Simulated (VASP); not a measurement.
# Sr16P7O4 (a cell with a defect) in VASP: single point with HSE06

Aim: the single point of Sr16P7O4 (a cell with a defect) with HSE06.

Program: VASP 6.6.1. These are calculated values, not measurements. Logs are shortened: lines on timing, memory, paths and dates and some standing lists are left out, and cuts for length are marked.

### 1 The cell of the first run

The cell holds a defect, 27 atoms: a = 9.423 Å, b = 9.423 Å, c = 8.497 Å, α = 106.09°, β = 106.09°, γ = 90.00°.

### 2 Single point, HSE06

POSCAR

```
Sr16P7O4
1.0
    0.0000000000     -9.4227214235      0.0000000000
    9.4227214235      0.0000000000      0.0000000000
   -2.3556803559      2.3556803559      7.8170850661
Sr P O
16 7 4
Direct
    0.3301103912      0.2972887288      0.3480366542
    0.1510920489      0.1809056948      0.6478653235
    0.2342300049     -0.0081010391     -0.0244818670
   -0.0025206141      0.2498902819      0.0026933317
    0.3040696108      0.8664294584      0.3461955195
    0.1780392138      0.6430668119      0.6273941981
    0.2352457998      0.4989122756      0.0000350865
   -0.0054838680      0.7389647255     -0.0290781818
    0.8512862747      0.3202790903      0.3486604873
    0.6729733944      0.1406947941      0.6262666882
    0.7526339630      0.0027200347      0.0042842070
    0.4929579818      0.2248552295     -0.0253373188
    0.8778494453      0.8464503620      0.3427926311
    0.6544806454      0.6890589764      0.6613396764
    0.7519512643      0.4900417336     -0.0283889073
    0.4955995282      0.7628056032     -0.0017603813
    0.4250894132      0.4354589839      0.7477548905
    0.0671392201      0.0726620917      0.2691850630
    0.4290199346      0.9161583839      0.7252498217
    0.0628811904      0.5759169229      0.2616090443
    0.9332081273      0.4195384952      0.7289422262
    0.5637105052      0.0740721166      0.2619945986
    0.9125373032      0.9277318700      0.7235104431
    0.2621404504      0.2587593891      0.0377187739
    0.2603297487      0.7605786875      0.0436815762
    0.7551188694      0.2669878634      0.0463186231
    0.7526575383      0.7516863353      0.0180676594
```

INCAR.step1

```
ALGO = Normal ; EDIFF = 1E-5
ENCUT = 520 ; GGA = PE
ISIF = 2 ; ISMEAR = -1
LASPH = T ; LCHARG = F
LREAL = Auto ; LUSENCCL = F
LWAVE = T ; NBANDS = 128
NELECT = 216.0 ; NELM = 60
PREC = Accurate ; SIGMA = 0.01
```

INCAR.step2

```
ALGO = Normal ; EDIFF = 1E-7
ENCUT = 520 ; GGA = PE
HFSCREEN = 0.2079 ; ISIF = 2
ISMEAR = -1 ; ISTART = 1
LASPH = T ; LCHARG = F
LHFCALC = T ; LREAL = Auto
LUSENCCL = F ; LWAVE = F
NBANDS = 128 ; NELECT = 216.0
NELM = 60 ; PREC = Accurate
PRECFOCK = Fast ; SIGMA = 0.01
```

KPOINTS

```
k-points
0
Gamma
  1 1 1
```

Potentials or basis: VASP PAW PBE potentials, release 64 (Sr_sv, P, O).

The run is started by

```bash
$ cat potpaw_PBE.64/Sr_sv/POTCAR potpaw_PBE.64/P/POTCAR potpaw_PBE.64/O/POTCAR > POTCAR
$ cp INCAR.step1 INCAR
$ mpirun -np 1 vasp_gam > vasp.out
$ cp INCAR.step2 INCAR
$ mpirun -np 1 vasp_gam > vasp.out
```

OUTCAR:

```text
EDIFF = 1E-7
   ENCUT = 520
   GGA = PE
   HFSCREEN = 0.2079
   ISIF = 2
   ISMEAR = -1
   ISTART = 1
   LASPH = T
   LHFCALC = T
   LREAL = Auto
   NELECT = 216.0
   NELM = 60
   PREC = Accurate
   PRECFOCK = Fast

 ion  position               nearest neighbor table
   1  0.330  0.297  0.348-  24 2.46  18 3.06  22 3.14  17 3.15   3 3.53   4 3.58  20 3.72  12 3.79
                             2 3.80   7 3.85   6 3.99  10 3.99   5 4.06  14 4.48   9 4.52   9 4.91
   2  0.151  0.181  0.648-  18 2.96  24 3.06  21 3.11  17 3.29   7 3.50  12 3.56  23 3.58   4 3.60
                             3 3.62  19 3.67   9 3.75   1 3.80  13 3.88   5 3.91   6 4.42  10 4.47
   3  0.234  0.992  0.976-  25 2.40  24 2.42  19 3.12  23 3.13  18 3.23   8 3.27  16 3.28  12 3.28
                             4 3.30  22 3.31   1 3.53   5 3.56   2 3.62   6 3.68  11 4.61   7 4.71
   4  0.997  0.250  0.003-  26 2.41  24 2.43  21 3.10  18 3.10  20 3.19  23 3.23  15 3.25   7 3.25
                            11 3.28   3 3.30   9 3.48   1 3.58   2 3.60  10 3.66   8 4.69  12 4.70
   5  0.304  0.866  0.346-  25 2.40  19 3.01  18 3.01  20 3.34  22 3.47   3 3.56   8 3.58  16 3.78
                             7 3.79   2 3.91   6 3.99  13 4.01  10 4.05   1 4.06  14 4.29
   6  0.178  0.643  0.627-  20 2.88  17 3.18  19 3.26  25 3.26  21 3.55  16 3.60   3 3.68   7 3.69
                             8 3.70  23 3.75   1 3.99   5 3.99  13 4.04   9 4.04   2 4.42  14 4.43
   7  0.235  0.499  0.000-  24 2.38  25 2.39  20 3.04  21 3.06  17 3.09   8 3.21   4 3.25  16 3.50
                             2 3.50  12 3.55   6 3.69   5 3.79   1 3.85  15 4.49   3 4.71   3 4.72
   8  0.995  0.739  0.971-  25 2.40  27 2.42  23 3.06  21 3.09  20 3.18   7 3.21   3 3.27  15 3.28
                            18 3.38  11 3.38  14 3.47  13 3.52   5 3.58   6 3.70  16 4.66   4 4.69
   9  0.851  0.320  0.349-  26 2.38  21 2.98  18 3.15  22 3.35  11 3.47  20 3.48   4 3.48   2 3.75
                            12 3.84  15 3.86  10 3.96   6 4.04  13 4.46  14 4.49   1 4.52   1 4.91
  10  0.673  0.141  0.626-  22 2.86  23 3.11  26 3.30  21 3.35  19 3.54   4 3.66  15 3.67  11 3.68
                            12 3.71  17 3.74   9 3.96   1 3.99  13 4.01   5 4.05  14 4.35   2 4.47
  11  0.753  0.003  0.004-  27 2.40  26 2.41  23 3.09  22 3.12  18 3.12  12 3.22  19 3.24   4 3.28
                            16 3.29   8 3.38  14 3.44   9 3.47  13 3.51  10 3.68   3 4.61  15 4.68
  12  0.493  0.225  0.975-  26 2.38  24 2.38  19 3.03  22 3.07  17 3.08  11 3.22   3 3.28  15 3.50
                             7 3.55   2 3.56  10 3.71   1 3.79   9 3.84  16 4.41   4 4.70   4 4.74
  13  0.878  0.846  0.343-  27 2.58  23 3.03  18 3.08  20 3.12  11 3.51   8 3.52  22 3.68  15 3.83
                            16 3.88   2 3.88  10 4.01   5 4.01   6 4.04  14 4.40   9 4.46   9 4.98
  14  0.654  0.689  0.661-  27 2.80  19 3.06  23 3.14  11 3.44   8 3.47  16 3.49  15 3.57  17 3.57
[... 9 lines left out ...]
  19  0.429  0.916  0.725-  16 2.99   5 3.01  12 3.03  14 3.06   3 3.12  11 3.24   6 3.26  10 3.54
                             2 3.67
  20  0.063  0.576  0.262-   6 2.88   7 3.04  13 3.12   8 3.18   4 3.19  15 3.19   5 3.34   9 3.48
                             1 3.72
  21  0.933  0.420  0.729-  15 2.97   9 2.98   7 3.06   8 3.09   4 3.10   2 3.11  10 3.35   6 3.55
                            14 3.69
  22  0.564  0.074  0.262-  10 2.86  12 3.07  16 3.10  11 3.12   1 3.14   3 3.31   9 3.35   5 3.47
                            13 3.68
  23  0.913  0.928  0.724-  13 3.03   8 3.06  11 3.09  10 3.11   3 3.13  14 3.14   4 3.23   2 3.58
                             6 3.75
  24  0.262  0.259  0.038-   7 2.38  12 2.38   3 2.42   4 2.43   1 2.46   2 3.06
  25  0.260  0.761  0.044-  16 2.35   7 2.39   5 2.40   3 2.40   8 2.40   6 3.26
  26  0.755  0.267  0.046-  15 2.36  12 2.38   9 2.38   4 2.41  11 2.41  10 3.30
  27  0.753  0.752  0.018-  16 2.39  15 2.39  11 2.40   8 2.42  13 2.58  14 2.80

  LATTYP: Found a base centered monoclinic cell.
 ALAT       =    13.3257404316
 B/A-ratio  =     1.0000000000
 C/A-ratio  =     0.6376658001
 COS(beta)  =    -0.3920548977

  Lattice vectors:

 A1 = (   0.0000000000,  -9.4227214235,   0.0000000000)
 A2 = (   9.4227214235,   0.0000000000,   0.0000000000)
 A3 = (  -2.3556803559,   2.3556803559,   7.8170850661)

Analysis of symmetry for initial positions (statically):
=====================================================================
 Subroutine PRICEL returns:
 Original cell was already a primitive cell.

 Routine SETGRP: Setting up the symmetry group for a
 base centered monoclinic supercell.

 Subroutine GETGRP returns: Found  1 space group operations
 (whereof  1 operations were pure point group operations)
 out of a pool of  4 trial point group operations.

The static configuration has the point symmetry C_1 .

Analysis of symmetry for dynamics (positions and initial velocities):
=====================================================================
 Subroutine PRICEL returns:
 Original cell was already a primitive cell.

 Routine SETGRP: Setting up the symmetry group for a
 base centered monoclinic supercell.

 Subroutine GETGRP returns: Found  1 space group operations
 (whereof  1 operations were pure point group operations)
 out of a pool of  4 trial point group operations.

The dynamic configuration has the point symmetry C_1 .

 Subroutine INISYM returns: Found  1 space group operations
 (whereof  1 operations are pure point group operations),
 and found     1 'primitive' translations

[... 81 lines left out ...]
 Generating k-lattice:

  Cartesian coordinates                     Fractional coordinates (reciprocal lattice)
     0.000000000 -0.106126453  0.031981231     1.000000000  0.000000000  0.000000000
     0.106126453  0.000000000  0.031981231     0.000000000  1.000000000  0.000000000
    -0.000000000  0.000000000  0.127924922     0.000000000  0.000000000  1.000000000

  Length of vectors
     0.110840530  0.110840530  0.127924922

  Shift w.r.t. Gamma in fractional coordinates (k-lattice)
     0.000000000  0.000000000  0.000000000

 Subroutine IBZKPT returns following result:
 ===========================================

 Found      1 irreducible k-points:

 Following reciprocal coordinates:
            Coordinates               Weight
  0.000000  0.000000  0.000000      1.000000
   k-points           NKPTS =      1   k-points in BZ     NKDIM =      1   number of bands    NBANDS=    128
   number of dos      NEDOS =    301   number of ions     NIONS =     27
   total plane-waves  NPLWV = 313600
   dimension x,y,z NGX =    70 NGY =   70 NGZ =   64
   dimension x,y,z NGXF=   140 NGYF=  140 NGZF=  128
   ions per type =              16   7   4
   NGX,Y,Z   is equivalent  to a cutoff of  12.35, 12.35, 12.52 a.u.
   NGXF,Y,Z  is equivalent  to a cutoff of  24.70, 24.70, 25.04 a.u.
 SYSTEM =  unknown system
   PREC   = accura    normal or accurate (medium, high low for compatibility)
   ISTART =      1    job   : 0-new  1-cont  2-samecut
   ICHARG =      0    charge: 1-file 2-atom 10-const
   ISPIN  =      1    spin polarized calculation?
   LNONCOLLINEAR =      F non collinear calculations
   LSORBIT =      F    spin-orbit coupling
   LASPH  =      T    aspherical Exc in radial PAW
   ENCUT  =  520.0 eV  38.22 Ry    6.18 a.u.  17.52 17.52 15.80*2*pi/ulx,y,z
   NELM   =     60;   NELMIN=  2; NELMDL=  0     # of ELM steps
   EDIFF  = 0.1E-06   stopping-criterion for ELM
   LREAL  =      T    real-space projection
   EDIFFG = 0.1E-05   stopping-criterion for IOM
   NSW    =      0    number of steps for IOM
   IBRION =     -1    ionic relax: 0-MD 1-quasi-New 2-CG
   NFREE  =      0    steps in history (QN), initial steepest desc. (CG)
   ISIF   =      2    stress and relaxation
   ISYM   =      3    0-nonsym 1-usesym 2-fastsym
   POTIM  = 0.5000    time-step for ionic-motion
   TEBEG  =    0.0;   TEEND  =   0.0 temperature during run
   PSTRESS=    0.0 pullay stress
   NELECT =     216.0000    total number of electrons
   NUPDOWN=      -1.0000    fix difference up-down
   EMIN   =  10.00;   EMAX   =-10.00  energy-range for DOS
   EFERMI =   0.00;   METHOD = LEGACY
   ISMEAR =    -1;   SIGMA  =   0.01  broadening in eV -4-tet -1-fermi 0-gaus
   EFERMI_NEDOS =   21; number of points for ismear=-14 and -15
   IALGO  =     38    algorithm
   IMIX   =      1    mixing-type and parameters
     AMIX     =   0.40;   BMIX     =  1.00
     AMIX_MAG =   1.60;   BMIX_MAG =  1.00
  volume/ion in A,a.u.               =      25.71       173.47
  Fermi-wavevector in a.u.,A,eV,Ry     =   1.109414  2.096488 16.746037  1.230799
  Thomas-Fermi vector in A             =   2.245953
   LORBIT       =      0    0 simple, 1 ext, 2 COOP (PROOUT), +10 PAW based schemes
   GGA     = PE    functional components
   LHFCALC =     T    Hartree Fock is set to
   PRECFOCK=fast      Normal, Fast or Accurate (Low or Medium for compatibility)
   ENCUT4O =  -1.0   cutoff for four orbital integrals eV
   NKREDX  =     1    reduce k-point grid by
   NKREDY  =     1    reduce k-point grid by
   NKREDZ  =     1    reduce k-point grid by
   AEXX    =    0.2500 exact exchange contribution
   HFSCREEN=    0.2079 screening length (either q_TF or 0.3 A-1)
   HFSCREENC=   0.2079 screening length for correlation (either q_TF or 0.3 A-1)
   ENCUTFOCK=  -1.0 apply spherical cutoff to Coloumb kernel
   IVDW    =     0    specifies the selected vdW correction
   LEPSILON=     F    determine dielectric tensor
   LRPA    =     F    only Hartree local field effects (RPA)
 non-spin polarized calculation
  energy-cutoff  :      520.00
  volume of cell :      694.06
 maximum number of plane-waves:      9323
 NGX is ok and might be reduce to    70
  NGX = 36; NGY = 36; NGZ = 32

 number of electron     215.9999985 magnetization

 Free energy of the ion-electron system (eV)
  ---------------------------------------------------
  ext. energy  EPLUGINS =         0.00000000
  ---------------------------------------------------
  free energy    TOTEN  =      -150.44757313 eV

  energy without entropy =     -150.44757313  energy(sigma->0) =     -150.44757313

 E-fermi :   2.5199     XC(G=0):  -7.4353

 val. band max:        2.2547644570   @ k =   0.0000   0.0000   0.0000
 cond. band min:       3.4369470720   @ k =   0.0000   0.0000   0.0000
 fundamental gap:      1.1821826151
 Fermi energy:         2.5198949865

 k-point     1 :       0.0000    0.0000    0.0000
  band No.  band energies     occupation
      1     -35.7136      2.00000
      2     -35.0769      2.00000
      3     -34.7781      2.00000
      4     -34.7531      2.00000
      5     -34.5956      2.00000
      6     -34.5879      2.00000
[... 112 lines left out ...]
    119       6.1246      0.00000
    120       6.1609      0.00000
 [bands above 120 left out]

------------------------ aborting loop because EDIFF is reached ----------------------------------------

  FORCE on cell =-STRESS in cart. coord.  units (eV):
  Direction    XX          YY          ZZ          XY          YZ          ZX
  --------------------------------------------------------------------------------------
  -------------------------------------------------------------------------------------
  Total        2.8163212      2.4196810      1.6865353      0.1824003      1.6646662     -1.5271010
  in kB        6.5012254      5.5856171      3.8932157      0.4210549      3.8427329     -3.5251761
  external PRESSURE =       5.3266861 kB  Pullay stress =       0.0000000 kB

 VOLUME and BASIS-vectors are now :
 -----------------------------------------------------------------------------
  energy-cutoff  :      520.00
  volume of cell :      694.06
      direct lattice vectors                 reciprocal lattice vectors
     0.000000000 -9.422721424  0.000000000     0.000000000 -0.106126453  0.031981231
     9.422721424  0.000000000  0.000000000     0.106126453  0.000000000  0.031981231
    -2.355680356  2.355680356  7.817085066    -0.000000000  0.000000000  0.127924922

 POSITION                                       TOTAL-FORCE (eV/Angst)
 -----------------------------------------------------------------------------------
      1.98141     -2.29068      2.72063         0.036527      0.017118      0.182753
      0.17846      0.10247      5.06442        -0.085167      0.001947     -0.027592
      7.04838      0.09092      7.62571         0.010470      0.007492     -0.008933
      2.34830     -9.39263      0.02105         0.002288     -0.006496      0.024157
      7.34860     -2.04964      2.70624         0.019111      0.009733      0.179769
      4.58150     -0.19967      4.90439        -0.000153      0.083906     -0.007061
[... 19 lines left out ...]
      2.40664     -7.00616      0.36208         0.077583      0.091399     -0.118901
      7.04037     -7.04952      0.14124        -0.058511      0.058711     -0.027059
 -----------------------------------------------------------------------------------
    total drift:                                0.001612      0.011610     -0.003764

  FREE ENERGIE OF THE ION-ELECTRON SYSTEM (eV)
  ---------------------------------------------------
  free  energy   TOTEN  =      -150.4475731309 eV

  energy  without entropy=     -150.4475731309  energy(sigma->0) =     -150.44757313
```

Run time: 3.7 min. Hardware: 1 × NVIDIA H100 80GB with 1 thread of Intel Xeon Platinum 8481C at 2.70GHz (Sapphire Rapids), shared host; peak memory 1.5 GiB.

Results:

```yaml
Free_energy: -150.4476 eV
Largest_force: 0.189 eV/Å
```

Forces on the atoms (eV/Å):
```
Sr   0.037  0.017  0.183
Sr  -0.085  0.002 -0.028
Sr   0.010  0.007 -0.009
Sr   0.002 -0.006  0.024
Sr   0.019  0.010  0.180
Sr   0.000  0.084 -0.007
Sr   0.026  0.000 -0.015
Sr   0.017  0.001  0.018
Sr   0.019 -0.019  0.187
Sr   0.023  0.062  0.017
Sr   0.027  0.005  0.039
Sr  -0.009 -0.013 -0.077
Sr   0.022  0.025  0.127
Sr  -0.119 -0.018 -0.122
Sr  -0.008 -0.006 -0.046
Sr   0.004 -0.001  0.019
P    0.026 -0.106 -0.058
P   -0.014  0.007  0.059
P    0.050 -0.035 -0.140
P   -0.069 -0.002  0.128
P    0.101  0.038 -0.137
P   -0.043 -0.002  0.113
P   -0.021 -0.079 -0.140
O    0.058 -0.047 -0.072
O   -0.090 -0.072 -0.098
O    0.078  0.091 -0.119
O   -0.059  0.059 -0.027
```

Caveat: the k points lie up to 0.80 Å⁻¹ apart, too coarse for converged energies, forces and pressures; the cell carries a net charge on a neutralising background, which shifts energy and pressure; the cell is charged against a uniform background, so pressure and absolute levels hang on convention; the PAW data sets were made with another functional, which shifts forces and pressure a little.
